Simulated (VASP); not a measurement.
# A VASP study of SrCuSe2 (RPBE + D3(BJ)): structure first, properties next, part 2 of 4

Aim: relax SrCuSe2, then compute properties on the relaxed cell. The cell is invented: it takes the structure of a Materials Project entry for BaCuS2 (space group 119 there), with some of its atoms replaced by other elements, volume scaled by an estimate. It may not be a known or stable phase.

VASP 6.6.1; RPBE with D3(BJ), no spin polarisation; plane waves and PAW (Sr_sv, Se, Cu); invented cell.

Still holding for the runs below: This run has no spin polarisation, although Cu can carry a moment. Its electron count is odd, so without a moment it is a metal by construction.

So far. Step 2 (First try): The fault in the input: ionic step far too long (POTIM = 2.0 and IBRION = 1). Lower POTIM, or use IBRION = 2.

## (3) Rough relaxation of the start cell (continued)

Step by step:

```csv
step,energy less that of the first step (eV),largest force (eV/Å),pressure (GPa),volume (Å³)
1,0.0000,1.4246,-10.49,86.98
2,0.4801,1.7840,11.33,70.26
3,-0.5649,1.5029,-1.04,75.97
4,-0.5869,1.4817,1.17,74.24
5,-0.5885,1.4676,2.29,73.49
6,-0.7117,0.0736,3.06,73.30
7,-0.7124,0.0499,1.93,73.31
8,-0.7163,0.0568,-1.26,75.56
9,-0.7202,0.0540,-0.35,74.59
10,-0.7200,0.0523,0.27,74.42
11,-0.7201,0.0533,0.10,74.51
12,-0.7201,0.0530,-0.05,74.54
13,-0.7207,0.0307,0.13,74.53
14,-0.7216,0.0310,0.25,74.53
15,-0.7216,0.0214,-0.07,74.77
```

```csv
"conventional cell, symmetrised",before,after,change
a (Å),3.981,3.808,-4.3 %
b (Å),3.981,3.808,-4.3 %
c (Å),10.976,10.311,-6.1 %
volume (Å³/atom),21.75,18.69,-14.0 %
```

The atoms that moved most (Å, as changes of fractional coordinates times the final cell):

```csv
atom,dx,dy,dz,length
Se2,0.000,0.000,-0.134,0.134
Se3,0.000,0.000,0.134,0.134
```

Final coordinates:

```cif
data_structure
_symmetry_space_group_name_H-M 'P 1'
_symmetry_Int_Tables_number 1
_cell_length_a 5.8164
_cell_length_b 5.8164
_cell_length_c 5.8164
_cell_angle_alpha 141.781
_cell_angle_beta 141.781
_cell_angle_gamma 55.158
_cell_volume 74.77
loop_
_atom_site_label
_atom_site_type_symbol
_atom_site_fract_x
_atom_site_fract_y
_atom_site_fract_z
_atom_site_occupancy
Sr1 Sr 0.00000 0.00000 0.00000 1
Se2 Se 0.63247 0.63247 0.00000 1
Se3 Se 0.36753 0.36753 0.00000 1
Cu4 Cu 0.75000 0.25000 0.50000 1
```

Numbers from this step:

- electrons: 33
- bands: 22
- irreducible k-points: 30
- symmetry operations: 8
- free energy (TOTEN): -23.16 eV
- energy at zero smearing: -23.16 eV
- Fermi energy: 5.909 eV
- pressure: -0.07205 GPa
- metallic: yes
- SCF cycles over all ionic steps: 200

It ends with a largest force of 0.021 eV/Å and a pressure of -0.07 GPa.

## (4) Full relaxation (RPBE + D3(BJ))

Properties are meant for the cell that this level of theory prefers, so cell and atoms are relaxed first (ISIF = 3) until forces and stress are small; EDIFFG sets the threshold.

Input file INCAR:

```
SYSTEM = SrCuSe2
PREC = Accurate
ENCUT = 400
EDIFF = 1E-06
NELM = 100
ISMEAR = 0
SIGMA = 0.05
LREAL = .FALSE.
ALGO = Normal
GGA = RP
IVDW = 12
NBANDS = 22
LORBIT = 11
LWAVE = .FALSE.
LCHARG = .FALSE.
KPAR = 2
IBRION = 2
NSW = 60
ISIF = 3
EDIFFG = -0.01
```

Input file POSCAR:

```
SrCuSe2
1.0
   -1.9041335917      1.9041335917      5.1555134961
    1.9041335917     -1.9041335917      5.1555134961
    1.9041335917      1.9041335917     -5.1555134961
Sr Se Cu
1 2 1
Direct
    0.0000000000      0.0000000000      0.0000000000
    0.6324738489      0.6324738489      0.0000000000
    0.3675261511      0.3675261511      0.0000000000
    0.7500000000      0.2500000000      0.5000000000
```

Input file KPOINTS:

```
Automatic mesh
0
Gamma
10 10 10
0 0 0
```

Potentials, in the order of the species: Sr_sv, Se and Cu (PBE family, release 64).

Run with:

```sh
> mpirun -np 2 vasp_std
```

What it wrote:

```text
[... set-up lines as in an earlier step ...]
 entering main loop
       N       E                     dE             d eps       ncg     rms          rms(c)
DAV:   1     0.234749427862E+03    0.23475E+03   -0.12656E+04  4488   0.135E+03
DAV:   2     0.544204290042E+01   -0.22931E+03   -0.21691E+03  4718   0.329E+02
DAV:   3    -0.145301714708E+02   -0.19972E+02   -0.18941E+02  5904   0.968E+01
DAV:   4    -0.155070230003E+02   -0.97685E+00   -0.97076E+00  7180   0.190E+01
DAV:   5    -0.155455079804E+02   -0.38485E-01   -0.38454E-01  6274   0.322E+00    0.300E+01
DAV:   6    -0.177519985696E+02   -0.22065E+01   -0.56551E+01  5604   0.196E+02    0.174E+01
DAV:   7    -0.131621381325E+02    0.45899E+01   -0.18423E+01  5232   0.104E+02    0.892E+00
DAV:   8    -0.137232669106E+02   -0.56113E+00   -0.49525E+00  7254   0.533E+01    0.653E+00
DAV:   9    -0.133329274119E+02    0.39034E+00   -0.30563E+00  6338   0.537E+01    0.166E+00
DAV:  10    -0.133023124282E+02    0.30615E-01   -0.24709E-01  7114   0.131E+01    0.446E-01
DAV:  11    -0.133018089192E+02    0.50351E-03   -0.22068E-02  7258   0.173E+00    0.357E-01
DAV:  12    -0.133012545393E+02    0.55438E-03   -0.51176E-03  7262   0.232E+00    0.187E-01
DAV:  13    -0.133014249891E+02   -0.17045E-03   -0.13215E-03  7014   0.290E-01    0.204E-01
DAV:  14    -0.133012961538E+02    0.12884E-03   -0.14284E-04  7288   0.376E-01    0.136E-01
DAV:  15    -0.133012375880E+02    0.58566E-04   -0.11620E-04  7226   0.207E-01    0.762E-02
DAV:  16    -0.133012273998E+02    0.10188E-04   -0.43344E-05  7320   0.133E-01    0.291E-02
DAV:  17    -0.133012262417E+02    0.11581E-05   -0.47467E-06  5938   0.383E-02    0.110E-02
DAV:  18    -0.133012260918E+02    0.14991E-06   -0.13713E-06  4192   0.741E-03
   1 F= -.23151821E+02 E0= -.23150504E+02  d E =-.231518E+02
 curvature:   0.00 expect dE= 0.000E+00 dE for cont linesearch  0.000E+00
 trial: gam= 0.00000 g(F)=  0.889E-05 g(S)=  0.116E-02 ort = 0.000E+00 (trialstep = 0.100E+01)
 search vector abs. value=  0.116E-02
 bond charge predicted
       N       E                     dE             d eps       ncg     rms          rms(c)
DAV:   1    -0.132394638906E+02    0.61762E-01   -0.23571E-01  5412   0.988E+00    0.108E+00
DAV:   2    -0.132372741688E+02    0.21897E-02   -0.14464E-01  5572   0.130E+01    0.665E-01
DAV:   3    -0.132264647889E+02    0.10809E-01   -0.45126E-02  5538   0.791E+00    0.248E-01
DAV:   4    -0.132257446188E+02    0.72017E-03   -0.48785E-03  7128   0.559E-01    0.131E-01
DAV:   5    -0.132256996170E+02    0.45002E-04   -0.18939E-04  6984   0.403E-01    0.827E-02
DAV:   6    -0.132257258875E+02   -0.26270E-04   -0.13124E-04  7646   0.115E-01    0.224E-02
DAV:   7    -0.132257234226E+02    0.24648E-05   -0.15957E-05  6442   0.573E-02    0.124E-02
DAV:   8    -0.132257244292E+02   -0.10066E-05   -0.28885E-06  5050   0.308E-02    0.717E-03
DAV:   9    -0.132257247956E+02   -0.36637E-06   -0.75594E-07  3246   0.191E-02
   2 F= -.23151721E+02 E0= -.23150399E+02  d E =0.998471E-04
[...]
3 F= -.23152011E+02 E0= -.23150692E+02  d E =-.190727E-03
[...]
4 F= -.23152008E+02 E0= -.23150689E+02  d E =-.187729E-03
[...]
5 F= -.23152009E+02 E0= -.23150690E+02  d E =-.188103E-03
[...]
6 F= -.23152010E+02 E0= -.23150691E+02  d E =-.189300E-03
[...]
7 F= -.23152010E+02 E0= -.23150691E+02  d E =-.189779E-03
[...]
8 F= -.23152081E+02 E0= -.23150744E+02  d E =-.710692E-04
 ZBRENT: can't locate minimum, use default step
 trial-energy change:   -0.000071  1 .order   -0.000072   -0.000079   -0.000065
 step:   3.5497(harm=  4.8286)  dis= 0.00150  next Energy=   -23.152226 (dE=-0.216E-03)
 bond charge predicted
       N       E                     dE             d eps       ncg     rms          rms(c)
DAV:   1    -0.132681240256E+02    0.16892E-03   -0.52094E-02  4834   0.167E+00    0.213E-01
DAV:   2    -0.132676975211E+02    0.42650E-03   -0.12882E-03  6544   0.536E-01    0.126E-01
DAV:   3    -0.132674708874E+02    0.22663E-03   -0.48341E-04  5770   0.564E-01    0.515E-02
DAV:   4    -0.132674296486E+02    0.41239E-04   -0.23542E-04  6304   0.523E-01    0.179E-02
DAV:   5    -0.132674296168E+02    0.31797E-07   -0.23802E-05  7022   0.104E-01    0.150E-02
DAV:   6    -0.132674298294E+02   -0.21264E-06   -0.12326E-06  3714   0.285E-02
   9 F= -.23152199E+02 E0= -.23150816E+02  d E =-.188845E-03
 curvature:  -2.29 expect dE=-0.102E-03 dE for cont linesearch -0.104E-04
 trial: gam= 0.14316 g(F)=  0.315E-05 g(S)=  0.415E-04 ort = 0.208E-04 (trialstep = 0.142E+01)
 search vector abs. value=  0.525E-04
 reached required accuracy - stopping structural energy minimisation
```

It took 5.5 min on 2 MPI ranks of AMD EPYC 9R45, shared host; peak memory 0.64 GiB; 11 min of CPU time.

From OUTCAR (step 4):

```text
  LATTYP: Found a body centered tetragonal cell.
 ALAT       =     3.8082671834
 C/A-ratio  =     2.7075377056

The static configuration has the point symmetry D_2d.

 Found    102 irreducible k-points:

   k-points           NKPTS =    102   k-points in BZ     NKDIM =    102   number of bands    NBANDS=     22

   dimension x,y,z NGX =    40 NGY =   40 NGZ =   40
   dimension x,y,z NGXF=    80 NGYF=   80 NGZF=   80

   ENCUT  =  400.0 eV  29.40 Ry    5.42 a.u.   9.49  9.49  9.49*2*pi/ulx,y,z

   NELECT =      33.0000    total number of electrons

 Edisp (eV)   -9.88379

 E-fermi :   5.9755

 k-point     1 :       0.0000    0.0000    0.0000
  band No.  band energies     occupation
    ...
     12       2.7305      2.00000
     13       3.4052      2.00000
     14       3.4052      2.00000
     15       5.4734      2.00000
     16       5.4734      2.00000
     17       6.7126      0.00000
     18       7.7601      0.00000
     19       9.2113      0.00000
     20      10.7748      0.00000
     21      11.1603      0.00000
    ...

 k-point     2 :       0.1000    0.0000    0.0000
  band No.  band energies     occupation
    ...
     12       2.6963      2.00000
     13       3.2307      2.00000
     14       3.5528      2.00000
     15       4.9722      2.00000
     16       5.3649      2.00000
     17       7.1528      0.00000
     18       7.6131      0.00000
     19       9.6895      0.00000
     20      11.0500      0.00000
     21      11.3435      0.00000
    ...

 Edisp (eV)   -9.88477

  Total       0.03900     0.03900     0.01992     0.00000     0.00000     0.00000
  in kB       0.83809     0.83809     0.42806     0.00000     0.00000     0.00000
  external pressure =        0.70 kB  Pullay stress =        0.00 kB

  energy-cutoff  :      400.00
  volume of cell :       74.56
      direct lattice vectors                 reciprocal lattice vectors
    -1.905542690  1.905542690  5.133745254     0.000000000  0.262392442  0.097394782
     1.905542690 -1.905542690  5.133745254     0.262392442  0.000000000  0.097394782
     1.905542690  1.905542690 -5.133745254     0.262392442  0.262392442  0.000000000

 POSITION                                       TOTAL-FORCE (eV/Angst)
 -----------------------------------------------------------------------------------
      0.00000      0.00000     -0.00000        -0.000000     -0.000000     -0.000000
      0.00000      0.00000      6.49562         0.000000      0.000000      0.005718
      0.00000      0.00000      3.77187        -0.000000     -0.000000     -0.005718
      0.00000      1.90554      2.56687        -0.000000     -0.000000      0.000000
 -----------------------------------------------------------------------------------
    total drift:                                0.000001     -0.000001     -0.000000

  FREE ENERGIE OF THE ION-ELECTRON SYSTEM (eV)
  ---------------------------------------------------
  free  energy   TOTEN  =       -23.1521991360 eV

  energy  without entropy=      -23.1494331521  energy(sigma->0) =      -23.15081614

 total charge
# of ion       s       p       d       tot
------------------------------------------
    1        2.016   5.826   0.320   8.161
    2        1.456   2.466   0.067   3.989
    3        1.456   2.466   0.067   3.989
    4        0.471   0.549   9.218  10.238
--------------------------------------------------
tot          5.399  11.307   9.672  26.378

[... 2 parts as in an earlier step ...]

[... 7 further parts left out ...]
```

CONTCAR:

```
SrCuSe2
   1.00000000000000
    -1.9055426901806625    1.9055426901806625    5.1337452536395860
     1.9055426901806625   -1.9055426901806625    5.1337452536395860
     1.9055426901806625    1.9055426901806625   -5.1337452536395860
  Sr              Se              Cu
     1     2     1
Direct
     0.0000000000000000    0.0000000000000000    0.0000000000000000
     0.6326392083274102    0.6326392083274102    0.0000000000000000
     0.3673607916725897    0.3673607916725897    0.0000000000000000
     0.7500000000000000    0.2500000000000000    0.5000000000000000
```

Step by step:

```csv
step,energy less that of the first step (eV),largest force (eV/Å),pressure (GPa),volume (Å³)
1,0.0000,0.0096,-0.37,74.77
2,0.0001,0.0060,0.46,74.30
3,-0.0002,0.0079,0.08,74.56
4,-0.0002,0.0081,0.02,74.59
5,-0.0002,0.0082,0.00,74.58
6,-0.0002,0.0083,0.01,74.57
7,-0.0002,0.0082,0.02,74.57
8,-0.0003,0.0076,0.02,74.57
9,-0.0004,0.0057,0.07,74.56
```

```csv
"conventional cell, symmetrised",before,after,change
a (Å),3.808,3.811,+0.1 %
b (Å),3.808,3.811,+0.1 %
c (Å),10.311,10.267,-0.4 %
volume (Å³/atom),18.69,18.64,-0.3 %
```

Final coordinates:

```
Sr Se Cu
1.0
    -1.90554    1.90554    5.13375
     1.90554   -1.90554    5.13375
     1.90554    1.90554   -5.13375
Sr Se Cu
1 2 1
Direct
  0.00000 0.00000 0.00000
  0.63264 0.63264 0.00000
  0.36736 0.36736 0.00000
  0.75000 0.25000 0.50000
```

Numbers from this step:

| Property | Result |
| --- | --- |
| irreducible k-points | 102 |
| free energy (TOTEN) | -23.15 eV |
| energy at zero smearing | -23.15 eV |
| Fermi energy | 5.976 eV |
| pressure | 0.07014 GPa |
| SCF cycles over all ionic steps | 62 |

It ends with a largest force of 0.006 eV/Å and a pressure of 0.07 GPa.

(Continued in part 3 of 4.)

[Lines on the potential files, build, host, timing and source positions are cut from VASP's logs without a mark.]

[Logs are printed without paths, hosts, clocks, repeated set-up lines and the standing remarks that a program may print on its own settings, such as how far it seeks lower states.]

[Hosts, paths, dates, database ids (printed as entryN), source tags and the programs' standing remarks are cut or masked in the printed files.]

[A measured line is paired with the nearest computed mode of its activity, which favours agreement.]

[In band tables of VASP the shares of atoms and orbitals are scaled to a sum of 1 inside the atoms' spheres.]
